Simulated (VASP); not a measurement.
# BaAs2Rh2 (I4/mmm) in VASP: single point with r2SCAN

Aim: the single point of BaAs2Rh2 with r2SCAN.

All numbers are computed with VASP 6.6.1; they aren't measurements. Logs are shortened: lines on timing, memory, paths and dates and some standing lists are left out, and cuts for length are marked.

## 1. The cell of the first run

The structure is tetragonal, space group I4/mmm (No. 139). Conventional cell: a = 3.963 Å, b = 3.963 Å, c = 12.398 Å, α = 90.00°, β = 90.00°, γ = 90.00°. Ba (site symmetry 4/mmm) has 8 As at 3.29 Å and 8 Rh at 3.68 Å and 4 Ba at 3.96 Å within 4.3 Å. As (site symmetry 4mm) has 4 Rh at 2.41 Å and 4 Ba at 3.29 Å within 3.3 Å. Rh (site symmetry -4m2) has 4 As at 2.41 Å and 4 Rh at 2.80 Å within 3.2 Å.

## 2. Single point, r2SCAN (19.47 Å³/atom)

POSCAR

```
BaAs2Rh2
1.0
   -1.9816517649      1.9816517649      6.1988750003
    1.9816517649     -1.9816517649      6.1988750003
    1.9816517649      1.9816517649     -6.1988750003
Ba As Rh
1 2 2
Direct
    0.0000000000      0.0000000000      0.0000000000
    0.3608636795      0.3608636795      0.0000000000
    0.6391363205      0.6391363205      0.0000000000
    0.7500000000      0.2500000000      0.5000000000
    0.2500000000      0.7500000000      0.5000000000
```

INCAR.step1

```
PREC = Accurate ; ENCUT = 520
ISMEAR = 0 ; SIGMA = 0.1
LREAL = False ; LASPH = True
NELM = 100 ; NBANDS = 33
GGA = PE ; ALGO = Normal
EDIFF = 1E-4 ; LWAVE = True
LCHARG = False
```

INCAR.step2

```
PREC = Accurate ; ENCUT = 520
EDIFF = 1E-6 ; ISMEAR = 0
SIGMA = 0.1 ; LREAL = False
LASPH = True ; NELM = 100
ALGO = Normal ; ISIF = 2
LWAVE = False ; LCHARG = True
METAGGA = R2SCAN ; LMIXTAU = True
LELF = True ; LVHAR = True
NBANDS = 33 ; ISTART = 1
```

KPOINTS

```
Automatic mesh
0
Gamma
  12 12 12
```

Potentials or basis: VASP PAW PBE potentials, release 64 (Ba_sv, As, Rh_pv).

On the command line:

```
cat potpaw_PBE.64/Ba_sv/POTCAR potpaw_PBE.64/As/POTCAR potpaw_PBE.64/Rh_pv/POTCAR > POTCAR
cp INCAR.step1 INCAR
mpirun -np 1 vasp_std > vasp.out
cp INCAR.step2 INCAR
mpirun -np 1 vasp_std > vasp.out
```

OUTCAR:

```text
PREC = Accurate
   ENCUT = 520
   EDIFF = 1E-6
   ISMEAR = 0
   LREAL = False
   LASPH = True
   NELM = 100
   ISIF = 2
   METAGGA = R2SCAN
   ISTART = 1

 ion  position               nearest neighbor table
   1  0.000  0.000  0.000-   3 3.29   3 3.29   3 3.29   2 3.29   3 3.29   2 3.29   2 3.29   2 3.29
                             5 3.68   4 3.68   5 3.68   4 3.68   4 3.68   4 3.68   5 3.68   5 3.68
   2  0.361  0.361  0.000-   4 2.41   5 2.41   5 2.41   4 2.41   1 3.29   1 3.29   1 3.29   1 3.29

   3  0.639  0.639  0.000-   4 2.41   5 2.41   5 2.41   4 2.41   1 3.29   1 3.29   1 3.29   1 3.29

   4  0.750  0.250  0.500-   3 2.41   2 2.41   2 2.41   3 2.41   5 2.80   5 2.80   5 2.80   5 2.80
                             1 3.68   1 3.68   1 3.68   1 3.68
   5  0.250  0.750  0.500-   3 2.41   2 2.41   2 2.41   3 2.41   4 2.80   4 2.80   4 2.80   4 2.80
                             1 3.68   1 3.68   1 3.68   1 3.68

  LATTYP: Found a body centered tetragonal cell.
 ALAT       =     3.9633035298
 C/A-ratio  =     3.1281353819

  Lattice vectors:

 A1 = (  -1.9816517649,   1.9816517649,   6.1988750003)
 A2 = (   1.9816517649,  -1.9816517649,   6.1988750003)
 A3 = (   1.9816517649,   1.9816517649,  -6.1988750003)

Analysis of symmetry for initial positions (statically):
=====================================================================
 Subroutine PRICEL returns:
 Original cell was already a primitive cell.

 Routine SETGRP: Setting up the symmetry group for a
 body centered tetragonal supercell.

 Subroutine GETGRP returns: Found 16 space group operations
 (whereof 16 operations were pure point group operations)
 out of a pool of 16 trial point group operations.

The static configuration has the point symmetry D_4h.

Analysis of symmetry for dynamics (positions and initial velocities):
=====================================================================
 Subroutine PRICEL returns:
 Original cell was already a primitive cell.

 Routine SETGRP: Setting up the symmetry group for a
 body centered tetragonal supercell.

 Subroutine GETGRP returns: Found 16 space group operations
 (whereof 16 operations were pure point group operations)
 out of a pool of 16 trial point group operations.

The dynamic configuration has the point symmetry D_4h.

 Subroutine INISYM returns: Found 16 space group operations
 (whereof 16 operations are pure point group operations),
 and found     1 'primitive' translations

----------------------------------------------------------------------------------------

                                     Primitive cell

  volume of cell :      97.3705

  direct lattice vectors                    reciprocal lattice vectors
    -1.981651765  1.981651765  6.198875000     0.000000000  0.252314765  0.080659797
     1.981651765 -1.981651765  6.198875000     0.252314765  0.000000000  0.080659797
     1.981651765  1.981651765 -6.198875000     0.252314765  0.252314765  0.000000000

  length of vectors
     6.802936036  6.802936036  6.802936036     0.264893835  0.264893835  0.356826963

  position of ions in fractional coordinates (direct lattice)
     0.000000000  0.000000000  0.000000000
     0.360863679  0.360863679  0.000000000
     0.639136321  0.639136321  0.000000000
     0.750000000  0.250000000  0.500000000
     0.250000000  0.750000000  0.500000000

  ion indices of the primitive-cell ions
   primitive index   ion index
                 1           1
                 2           2
                 3           3
                 4           4
                 5           5

----------------------------------------------------------------------------------------

 KPOINTS: Automatic mesh

Automatic generation of k-mesh.
 Grid dimensions read from file:
 generate k-points for:   12   12   12

 Generating k-lattice:

  Cartesian coordinates                     Fractional coordinates (reciprocal lattice)
     0.000000000  0.021026230  0.006721650     0.083333333 -0.000000000  0.000000000
     0.021026230  0.000000000  0.006721650    -0.000000000  0.083333333  0.000000000
     0.021026230  0.021026230  0.000000000     0.000000000  0.000000000  0.083333333

  Length of vectors
     0.022074486  0.022074486  0.029735580

  Shift w.r.t. Gamma in fractional coordinates (k-lattice)
     0.000000000  0.000000000  0.000000000

 Subroutine IBZKPT returns following result:
 ===========================================

 Found    163 irreducible k-points:

 Following reciprocal coordinates:
            Coordinates               Weight
  0.000000  0.000000  0.000000      1.000000
  0.083333  0.000000 -0.000000      8.000000
  0.166667  0.000000 -0.000000      8.000000
  0.250000  0.000000  0.000000      8.000000
  0.333333  0.000000 -0.000000      8.000000
  0.416667  0.000000 -0.000000      8.000000
[... 16 lines left out ...]
  0.500000  0.166667 -0.000000     16.000000
 -0.416667  0.166667  0.000000     16.000000
 [... further k-points ...]
   k-points           NKPTS =    163   k-points in BZ     NKDIM =    163   number of bands    NBANDS=     33
   number of dos      NEDOS =    301   number of ions     NIONS =      5
   total plane-waves  NPLWV = 157464
   dimension x,y,z NGX =    54 NGY =   54 NGZ =   54
   dimension x,y,z NGXF=   108 NGYF=  108 NGZF=  108
   ions per type =               1   2   2
   NGX,Y,Z   is equivalent  to a cutoff of  13.20, 13.20, 13.20 a.u.
   NGXF,Y,Z  is equivalent  to a cutoff of  26.39, 26.39, 26.39 a.u.
 SYSTEM =  unknown system
   PREC   = accura    normal or accurate (medium, high low for compatibility)
   ISTART =      1    job   : 0-new  1-cont  2-samecut
   ICHARG =      0    charge: 1-file 2-atom 10-const
   ISPIN  =      1    spin polarized calculation?
   LNONCOLLINEAR =      F non collinear calculations
   LSORBIT =      F    spin-orbit coupling
   LASPH  =      T    aspherical Exc in radial PAW
   ENCUT  =  520.0 eV  38.22 Ry    6.18 a.u.  12.65 12.65 12.65*2*pi/ulx,y,z
   NELM   =    100;   NELMIN=  2; NELMDL=  0     # of ELM steps
   EDIFF  = 0.1E-05   stopping-criterion for ELM
   LREAL  =      F    real-space projection
   EDIFFG = 0.1E-04   stopping-criterion for IOM
   NSW    =      0    number of steps for IOM
   IBRION =     -1    ionic relax: 0-MD 1-quasi-New 2-CG
   NFREE  =      0    steps in history (QN), initial steepest desc. (CG)
   ISIF   =      2    stress and relaxation
   ISYM   =      2    0-nonsym 1-usesym 2-fastsym
   POTIM  = 0.5000    time-step for ionic-motion
   TEBEG  =    0.0;   TEEND  =   0.0 temperature during run
   PSTRESS=    0.0 pullay stress
   NELECT =      50.0000    total number of electrons
   NUPDOWN=      -1.0000    fix difference up-down
   EMIN   =  10.00;   EMAX   =-10.00  energy-range for DOS
   EFERMI =   0.00;   METHOD = LEGACY
   ISMEAR =     0;   SIGMA  =   0.10  broadening in eV -4-tet -1-fermi 0-gaus
   EFERMI_NEDOS =   21; number of points for ismear=-14 and -15
   IALGO  =     38    algorithm
   IMIX   =      4    mixing-type and parameters
     AMIX     =   0.40;   BMIX     =  1.00
     AMIX_MAG =   1.60;   BMIX_MAG =  1.00
  volume/ion in A,a.u.               =      19.47       131.42
  Fermi-wavevector in a.u.,A,eV,Ry     =   1.310959  2.477353 23.383143  1.718613
  Thomas-Fermi vector in A             =   2.441453
   LORBIT       =      0    0 simple, 1 ext, 2 COOP (PROOUT), +10 PAW based schemes
   METAGGA = R2SCAN    functional components
   LHFCALC =     F    Hartree Fock is set to
   AEXX    =    0.0000 exact exchange contribution
   IVDW    =     0    specifies the selected vdW correction
   LEPSILON=     F    determine dielectric tensor
   LRPA    =     F    only Hartree local field effects (RPA)
 non-spin polarized calculation
 Gauss-broadening in eV      SIGMA  =   0.10
  energy-cutoff  :      520.00
  volume of cell :       97.37
 maximum number of plane-waves:      2687
 NGX is ok and might be reduce to    54
   NGX = 25   NGY = 25   NGZ = 25

 number of electron      50.0000002 magnetization

 Free energy of the ion-electron system (eV)
  ---------------------------------------------------
  ext. energy  EPLUGINS =         0.00000000
  ---------------------------------------------------
  free energy    TOTEN  =      -108.43575802 eV

  energy without entropy =     -108.42343189  energy(sigma->0) =     -108.42959496

 E-fermi :   7.6200     XC(G=0): -11.9394

 val. band max:        7.6162762255   @ k =  -0.4167  -0.4167   0.4167
 cond. band min:       7.6218476733   @ k =   0.5000   0.0833  -0.0000
 fundamental gap:      0.0055714478
 Fermi energy:         7.6200354856

 k-point     1 :       0.0000    0.0000    0.0000
  band No.  band energies     occupation
      1     -41.0151      2.00000
      2     -41.0151      2.00000
      3     -40.7855      2.00000
      4     -40.7548      2.00000
      5     -40.7548      2.00000
      6     -40.7179      2.00000
[... 25 lines left out ...]
     32      12.7483      0.00000
     33      13.4669      0.00000

 k-point     2 :       0.0833    0.0000   -0.0000
  band No.  band energies     occupation
      1     -41.0112      2.00000
      2     -41.0107      2.00000
      3     -40.7843      2.00000
      4     -40.7598      2.00000
      5     -40.7593      2.00000
      6     -40.7190      2.00000
[... 25 lines left out ...]
     32      12.9318      0.00000
     33      12.9859      0.00000

 k-point     3 :       0.1667    0.0000   -0.0000
  band No.  band energies     occupation
      1     -40.9998      2.00000
      2     -40.9978      2.00000
      3     -40.7807      2.00000
      4     -40.7745      2.00000
      5     -40.7724      2.00000
      6     -40.7222      2.00000
[... 25 lines left out ...]
     32      13.0203      0.00000
     33      13.2213      0.00000

 k-point     4 :       0.2500    0.0000    0.0000
  band No.  band energies     occupation
      1     -40.9813      2.00000
      2     -40.9774      2.00000
      3     -40.7974      2.00000
      4     -40.7933      2.00000
      5     -40.7752      2.00000
      6     -40.7273      2.00000
[... 673 lines left out ...]
     32      12.7472      0.00000
     33      13.0753      0.00000

 k-point    23 :       0.5000    0.1667   -0.0000
  band No.  band energies     occupation
      1     -40.9722      2.00000
      2     -40.9722      2.00000
      3     -40.8084      2.00000
      4     -40.8084      2.00000
      5     -40.7507      2.00000
      6     -40.7507      2.00000
[... 25 lines left out ...]
     32      12.6215      0.00000
     33      13.3873      0.00000

 k-point    24 :      -0.4167    0.1667    0.0000
  band No.  band energies     occupation
      1     -40.9980      2.00000
      2     -40.9402      2.00000
      3     -40.8403      2.00000
      4     -40.7815      2.00000
      5     -40.7583      2.00000
      6     -40.7431      2.00000
[... 25 lines left out ...]
     32      12.7569      0.00000
     33      13.2890      0.00000

 [... further k-points ...]
[... 5 lines left out ...]
  --------------------------------------------------------------------------------------
  -------------------------------------------------------------------------------------
  Total        6.4136869      6.4136869      6.2641554      0.0000000      0.0000000      0.0000000
  in kB      105.5336094    105.5336094    103.0731526      0.0000000      0.0000000      0.0000000
  external PRESSURE =     104.7134571 kB  Pullay stress =       0.0000000 kB

 VOLUME and BASIS-vectors are now :
 -----------------------------------------------------------------------------
  energy-cutoff  :      520.00
  volume of cell :       97.37
      direct lattice vectors                 reciprocal lattice vectors
    -1.981651765  1.981651765  6.198875000     0.000000000  0.252314765  0.080659797
     1.981651765 -1.981651765  6.198875000     0.252314765  0.000000000  0.080659797
     1.981651765  1.981651765 -6.198875000     0.252314765  0.252314765  0.000000000

 POSITION                                       TOTAL-FORCE (eV/Angst)
 -----------------------------------------------------------------------------------
      0.00000      0.00000      0.00000         0.000000      0.000000     -0.000000
      0.00000      0.00000      4.47390        -0.000000     -0.000000     -0.007719
      0.00000      0.00000      7.92385        -0.000000     -0.000000      0.007719
      0.00000      1.98165      3.09944         0.000000      0.000000     -0.000000
      1.98165      0.00000      3.09944         0.000000      0.000000      0.000000
 -----------------------------------------------------------------------------------
    total drift:                               -0.000000      0.000000      0.000000

  FREE ENERGIE OF THE ION-ELECTRON SYSTEM (eV)
  ---------------------------------------------------
  free  energy   TOTEN  =      -108.4357580238 eV

  energy  without entropy=     -108.4234318930  energy(sigma->0) =     -108.42959496
```

Wall time 43 min (1 thread of Intel Xeon 6975P-C (Granite Rapids), shared host); peak memory 0.79 GiB.

Results:

| Quantity | Value |
| --- | --- |
| Free energy | -108.4358 eV |
| Pressure | 10.5 GPa |
| Largest force | 0.008 eV/Å |
| Band gap on the k mesh | zero (bands 25 and 26 overlap by 2.28 eV) |

Forces on the atoms (eV/Å):
```
Ba   0.000  0.000  0.000
As   0.000  0.000 -0.008
As   0.000  0.000  0.008
Rh   0.000  0.000  0.000
Rh   0.000  0.000  0.000
```

Stress tensor (GPa, compression positive):
```
10.55  0.00  0.00
 0.00 10.55  0.00
 0.00  0.00 10.31
```

Caveat: the cell stands under pressure; the PAW data sets were made with another functional, which shifts forces and pressure a little; spin-orbit coupling is left out, which moves the levels of the heavy elements.
